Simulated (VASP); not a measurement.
## Mg8ClF15 (a cell with a defect): electric field gradients with PBE

Mg8ClF15 (a cell with a defect):

```
Mg Cl F
1.0
     0.00000    5.01234    5.01234
     5.01234    0.00000    5.01234
     5.01234    5.01234    0.00000
Mg Cl F
8 1 15
Direct
  0.50000 0.00000 0.00000
  0.00000 0.50000 0.50000
  0.00000 0.00000 0.50000
  0.50000 0.50000 0.00000
  0.00000 0.50000 0.00000
  0.50000 0.00000 0.50000
  0.00000 0.00000 0.00000
  0.50000 0.50000 0.50000
  0.33004 0.50989 0.83004
  0.83004 0.00989 0.33004
  0.50989 0.83004 0.33004
  0.00989 0.33004 0.83004
  0.83004 0.33004 0.50989
  0.33004 0.83004 0.00989
  0.33004 0.33004 0.33004
  0.83004 0.83004 0.83004
  0.16996 0.16996 0.16996
  0.66996 0.66996 0.66996
  0.66996 0.16996 0.99011
  0.16996 0.66996 0.49011
  0.99011 0.66996 0.16996
  0.49011 0.16996 0.66996
  0.16996 0.99011 0.66996
  0.66996 0.49011 0.16996
```

| Property | Result |
| --- | --- |
| Program | VASP 6.6.1 |
| Task | electric field gradients |
| Functional | PBE |
| Potentials or basis | VASP PAW PBE potentials, release 64 (Mg, Cl, F) |
| Cutoff | 520 eV |
| k mesh | 3 × 3 × 3 |
| Occupations | fermi-dirac, width 0.01 eV |
| Spin | no spin polarisation |
| Dipole correction | no |
| Further INCAR settings | LREAL = Auto; ALGO = Fast; EDIFF = 1e-08; NBANDS = 82 |

```
Pressure               : 7.8 GPa
Largest force          : 4.526 eV/Å
Band gap on the k mesh : 6.31 eV, direct
```

Forces in eV/Å, atoms in the order of the input:
```
Mg  -0.095  0.095 -0.095
Mg   0.006 -0.006  0.006
Mg   0.001 -0.075 -0.002
Mg   1.764  3.777  1.762
Mg   1.762 -1.764 -3.777
Mg  -0.002 -0.001  0.075
Mg   0.075  0.002  0.001
Mg  -3.777 -1.762  1.764
Cl   0.454 -0.454  0.454
F    0.000  0.000  0.000
F   -0.004 -0.059  0.083
F   -0.047 -0.052 -0.075
F   -0.075  0.047  0.052
F    0.083  0.004  0.059
F    0.052  0.075 -0.047
F    0.059 -0.083 -0.004
F    0.015  0.204 -0.517
F   -0.010  0.166  0.458
F   -0.204  0.517  0.015
F   -0.166 -0.458 -0.010
F    0.458  0.010 -0.166
F   -0.517 -0.015 -0.204
F    0.167 -0.167  0.167
F    0.002 -0.002  0.002
```

Stress tensor (GPa, compression positive):
```
 7.84  2.65 -2.65
 2.65  7.84  2.65
-2.65  2.65  7.84
```

Levels at points of the mesh, in eV from the valence-band top:
```
           k point  band 62  band 63  band 64  band 65  band 66  band 67
(0.00, 0.00, 0.00)    -0.56    -0.56     0.00     6.31    10.28    10.28
```

Electric field gradients, principal values (V/Å²):
| atom | Vxx | Vyy | Vzz |
| --- | --- | --- | --- |
| 1 Mg | -4.857 | -4.857 | 9.714 |
| 2 Mg | -5.028 | -5.028 | 10.055 |
| 3 Mg | -4.973 | -5.157 | 10.130 |
| 4 Mg | 6.904 | 19.190 | -26.094 |
| 5 Mg | 6.904 | 19.190 | -26.094 |
| 6 Mg | -4.973 | -5.157 | 10.130 |
| 7 Mg | -4.973 | -5.157 | 10.130 |
| 8 Mg | 6.904 | 19.190 | -26.094 |
| 9 Cl | 15.138 | 15.139 | -30.277 |
| 10 F | 25.294 | 25.301 | -50.595 |
| 11 F | 23.488 | 26.154 | -49.642 |
| 12 F | 23.871 | 26.126 | -49.997 |
| 13 F | 23.865 | 26.132 | -49.997 |
| 14 F | 23.492 | 26.150 | -49.642 |
| 15 F | 23.864 | 26.126 | -49.990 |
| 16 F | 23.488 | 26.147 | -49.635 |
| 17 F | 19.264 | 28.633 | -47.898 |
| 18 F | 23.996 | 28.803 | -52.799 |
| 19 F | 19.265 | 28.640 | -47.905 |
| 20 F | 24.000 | 28.806 | -52.806 |
| 21 F | 24.003 | 28.804 | -52.806 |
| 22 F | 19.271 | 28.634 | -47.905 |
| 23 F | 26.958 | 26.965 | -53.923 |
| 24 F | 24.931 | 24.938 | -49.869 |

Wall time 5.2 min on 1 thread of Intel(R) Xeon(R) Platinum 8488C (Sapphire Rapids) (shared host), peak memory 0.42 GiB.

A hybrid or GW would open this gap; PBE tends to underestimate it.
